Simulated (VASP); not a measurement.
# Ti2Zn (I4/mmm) in VASP: electric field gradients with r2SCAN

Aim: the electric field gradients of Ti2Zn with r2SCAN.

Everything below comes from runs of VASP 6.6.1. Logs are shortened: lines on timing, memory, paths and dates and some standing lists are left out, and cuts for length are marked.

### Step 1. The cell of the first run

The structure is tetragonal, space group I4/mmm (No. 139). Conventional cell: a = 3.021 Å, b = 3.021 Å, c = 10.584 Å, α = 90.00°, β = 90.00°, γ = 90.00°. Within 3.6 Å of Ti (site symmetry 4mm) lie 5 Zn at 2.75 to 3.56 Å and 9 Ti at 2.81 to 3.47 Å. Zn (site symmetry 4/mmm) has 10 Ti at 2.75 to 3.56 Å and 4 Zn at 3.02 Å within 3.6 Å.

### Step 2. Electric field gradients, r2SCAN

The input, POSCAR:

```
Ti2Zn
1.0
   -1.5105126600      1.5105126600      5.2921710000
    1.5105126600     -1.5105126600      5.2921710000
    1.5105126600      1.5105126600     -5.2921710000
Ti Zn
2 1
Direct
    0.6637399800      0.6637399800      0.0000000000
    0.3362600200      0.3362600200      0.0000000000
    0.0000000000      0.0000000000      0.0000000000
```

The input, INCAR.step1:

```
PREC     = Accurate       # precision mode
ENCUT    = 520            # plane-wave cutoff, eV
ISMEAR   = -1             # smearing method
SIGMA    = 0.05           # smearing width, eV
LREAL    = F              # projectors in reciprocal space
LASPH    = T              # aspherical terms in the spheres
NELM     = 100            # most SCF steps
NBANDS   = 25             # bands
GGA      = PE             # functional
ALGO     = Normal         # electronic algorithm
EDIFF    = 1E-4           # SCF threshold, eV
LWAVE    = T              # write WAVECAR
LCHARG   = F              # write CHGCAR
```

The input, INCAR.step2:

```
PREC     = Accurate       # precision mode
ENCUT    = 520            # plane-wave cutoff, eV
EDIFF    = 1E-8           # SCF threshold, eV
ISMEAR   = -1             # smearing method
SIGMA    = 0.05           # smearing width, eV
LREAL    = F              # projectors in reciprocal space
LASPH    = T              # aspherical terms in the spheres
NELM     = 100            # most SCF steps
ALGO     = Normal         # electronic algorithm
ISIF     = 2              # what is computed and relaxed
LWAVE    = F              # write WAVECAR
LCHARG   = F              # write CHGCAR
METAGGA  = R2SCAN         # meta-GGA
LMIXTAU  = T            
LEFG     = T            
NBANDS   = 25             # bands
ISTART   = 1
```

The input, KPOINTS:

```
Automatic mesh
0
Gamma
  17 17 17
```

Potentials or basis: VASP PAW PBE potentials, release 64 (Ti_sv, Zn).

On the command line:

```bash
$ cat potpaw_PBE.64/Ti_sv/POTCAR potpaw_PBE.64/Zn/POTCAR > POTCAR
$ cp INCAR.step1 INCAR
$ mpirun -np 1 vasp_std > vasp.out
$ cp INCAR.step2 INCAR
$ mpirun -np 1 vasp_std > vasp.out
```

OUTCAR:

```text
PREC = Accurate
   ENCUT = 520
   EDIFF = 1E-8
   ISMEAR = -1
   LREAL = F
   LASPH = T
   NELM = 100
   ISIF = 2
   METAGGA = R2SCAN
   ISTART = 1

 ion  position               nearest neighbor table
   1  0.664  0.664  0.000-   3 2.75   3 2.75   3 2.75   3 2.75   2 2.81   2 2.81   2 2.81   2 2.81

   2  0.336  0.336  0.000-   3 2.75   3 2.75   3 2.75   3 2.75   1 2.81   1 2.81   1 2.81   1 2.81

   3  0.000  0.000  0.000-   1 2.75   1 2.75   1 2.75   2 2.75   1 2.75   2 2.75   2 2.75   2 2.75

  LATTYP: Found a body centered tetragonal cell.
 ALAT       =     3.0210253200
 C/A-ratio  =     3.5035595134

  Lattice vectors:

 A1 = (  -1.5105126600,   1.5105126600,   5.2921710000)
 A2 = (   1.5105126600,  -1.5105126600,   5.2921710000)
 A3 = (   1.5105126600,   1.5105126600,  -5.2921710000)

Analysis of symmetry for initial positions (statically):
=====================================================================
 Subroutine PRICEL returns:
 Original cell was already a primitive cell.

 Routine SETGRP: Setting up the symmetry group for a
 body centered tetragonal supercell.

 Subroutine GETGRP returns: Found 16 space group operations
 (whereof 16 operations were pure point group operations)
 out of a pool of 16 trial point group operations.

The static configuration has the point symmetry D_4h.

Analysis of symmetry for dynamics (positions and initial velocities):
=====================================================================
 Subroutine PRICEL returns:
 Original cell was already a primitive cell.

 Routine SETGRP: Setting up the symmetry group for a
 body centered tetragonal supercell.

 Subroutine GETGRP returns: Found 16 space group operations
 (whereof 16 operations were pure point group operations)
 out of a pool of 16 trial point group operations.

The dynamic configuration has the point symmetry D_4h.

 Subroutine INISYM returns: Found 16 space group operations
 (whereof 16 operations are pure point group operations),
 and found     1 'primitive' translations

----------------------------------------------------------------------------------------

                                     Primitive cell
[... 133 lines left out ...]
  ---------------------------------------------------
  ext. energy  EPLUGINS =         0.00000000
  ---------------------------------------------------
  free energy    TOTEN  =       -35.38618189 eV

  energy without entropy =      -35.36459366  energy(sigma->0) =      -35.37538777

 E-fermi :   6.8543     XC(G=0): -12.6914

 val. band max:        6.8519374325   @ k =  -0.4706   0.2353   0.0588
 cond. band min:       6.8543492992   @ k =   0.1765   0.0588   0.0588
 fundamental gap:      0.0024118667
 Fermi energy:         6.8542617436

 k-point     1 :       0.0000    0.0000    0.0000
  band No.  band energies     occupation
      1     -52.4675      2.00000
      2     -52.3425      2.00000
      3     -27.8183      2.00000
      4     -27.5634      2.00000
      5     -27.5634      2.00000
      6     -27.4364      2.00000
[... 661 lines left out ...]
     24       9.6117      0.00000
     25      10.0235      0.00000

 [... further k-points ...]

------------------------ aborting loop because EDIFF is reached ----------------------------------------

  FORCE on cell =-STRESS in cart. coord.  units (eV):
  Direction    XX          YY          ZZ          XY          YZ          ZX
  --------------------------------------------------------------------------------------
  -------------------------------------------------------------------------------------
  Total        0.0979678      0.0979678      0.0729092      0.0000000     -0.0000000      0.0000000
  in kB        3.2497595      3.2497595      2.4185249      0.0000000     -0.0000000      0.0000000
  external PRESSURE =       2.9726813 kB  Pullay stress =       0.0000000 kB

 VOLUME and BASIS-vectors are now :
 -----------------------------------------------------------------------------
  energy-cutoff  :      520.00
  volume of cell :       48.30
      direct lattice vectors                 reciprocal lattice vectors
    -1.510512660  1.510512660  5.292171000     0.000000000  0.331013445  0.094479184
     1.510512660 -1.510512660  5.292171000     0.331013445  0.000000000  0.094479184
     1.510512660  1.510512660 -5.292171000     0.331013445  0.331013445  0.000000000

 POSITION                                       TOTAL-FORCE (eV/Angst)
 -----------------------------------------------------------------------------------
      0.00000      0.00000      7.02525        -0.000000     -0.000000     -0.023083
      0.00000      0.00000      3.55909         0.000000      0.000000      0.023083
      0.00000      0.00000      0.00000         0.000000      0.000000     -0.000000
 -----------------------------------------------------------------------------------
    total drift:                                0.000000     -0.000000      0.000000

  FREE ENERGIE OF THE ION-ELECTRON SYSTEM (eV)
  ---------------------------------------------------
  free  energy   TOTEN  =       -35.3861818860 eV

  energy  without entropy=      -35.3645936554  energy(sigma->0) =      -35.37538777

 Electric field gradients (V/A^2)
---------------------------------------------------------------------
 ion       V_xx      V_yy      V_zz      V_xy      V_xz      V_yz
---------------------------------------------------------------------
   1      -4.444    -4.444     8.888     0.001     0.000     0.000
   2      -4.444    -4.444     8.888     0.001     0.000     0.000
   3       6.619     6.619   -13.238     0.002     0.003     0.003
---------------------------------------------------------------------

 Electric field gradients after diagonalization (V/A^2)
 (convention: |V_zz| > |V_xx| > |V_yy|)
----------------------------------------------------------------------
 ion       V_xx      V_yy      V_zz     asymmetry (V_yy - V_xx)/ V_zz
----------------------------------------------------------------------
   1      -4.445    -4.443     8.888       0.000
   2      -4.445    -4.443     8.888       0.000
   3       6.621     6.617   -13.238       0.000
----------------------------------------------------------------------

           NMR quadrupolar parameters

 Cq : quadrupolar parameter    Cq=e*Q*V_zz/h
 eta: asymmetry parameters     (V_yy - V_xx)/ V_zz
 Q  : nuclear electric quadrupole moment in mb (millibarn)
----------------------------------------------------------------------
 ion       Cq(MHz)       eta       Q (mb)
----------------------------------------------------------------------
   1       0.021       0.000       1.000
   2       0.021       0.000       1.000
   3      -0.032       0.000       1.000
----------------------------------------------------------------------
```

OSZICAR.step1:

```text
N       E                     dE             d eps       ncg     rms          rms(c)
DAV:   1     0.352155716777E+03    0.35216E+03   -0.18991E+04 20459   0.197E+03
DAV:   2     0.199155055355E+02   -0.33224E+03   -0.32632E+03 20574   0.481E+02
DAV:   3    -0.171314911858E+02   -0.37047E+02   -0.36548E+02 34895   0.140E+02
DAV:   4    -0.197384279573E+02   -0.26069E+01   -0.25956E+01 25860   0.330E+01
DAV:   5    -0.198743412832E+02   -0.13591E+00   -0.13588E+00 30174   0.553E+00    0.126E+01
DAV:   6    -0.173070563070E+02    0.25673E+01   -0.10128E+01 26140   0.329E+01    0.346E+00
DAV:   7    -0.172529162513E+02    0.54140E-01   -0.63914E-01 27599   0.539E+00    0.210E+00
DAV:   8    -0.172555739397E+02   -0.26577E-02   -0.92320E-02 26177   0.277E+00    0.563E-01
DAV:   9    -0.172579543849E+02   -0.23804E-02   -0.16789E-02 30026   0.112E+00    0.182E-01
DAV:  10    -0.172581404241E+02   -0.18604E-03   -0.26017E-03 29820   0.463E-01    0.506E-02
DAV:  11    -0.172581602292E+02   -0.19805E-04   -0.17058E-04 15656   0.148E-01
   1 F= -.17258160E+02 E0= -.17245789E+02  d E =-.247427E-01
```

It took 1.5 h on 1 thread of AMD EPYC 7R13 (Zen 3), shared host; peak memory 0.6 GiB.

What came out:

```yaml
Free_energy: -35.3862 eV
Pressure: 0.3 GPa
Largest_force: 0.023 eV/Å
Band_gap_on_the_k_mesh: zero (band 18 reaches 7.43 eV, above the bottom of band 19 at 6.39 eV)
```

Forces on the atoms (eV/Å):
```
Ti   0.000  0.000 -0.023
Ti   0.000  0.000  0.023
Zn   0.000  0.000  0.000
```

Electric field gradients, principal values (V/Å²):
| atom | least | middle | greatest (by size) |
| --- | --- | --- | --- |
| 1 Ti | -4.443 | -4.445 | 8.888 |
| 2 Ti | -4.443 | -4.445 | 8.888 |
| 3 Zn | 6.617 | 6.621 | -13.238 |

Caveat: without QUAD_EFG the Cq values of the log hold for a quadrupole moment of 1 mb, not for the nuclei; the PAW data sets were made with another functional, which shifts forces and pressure a little.
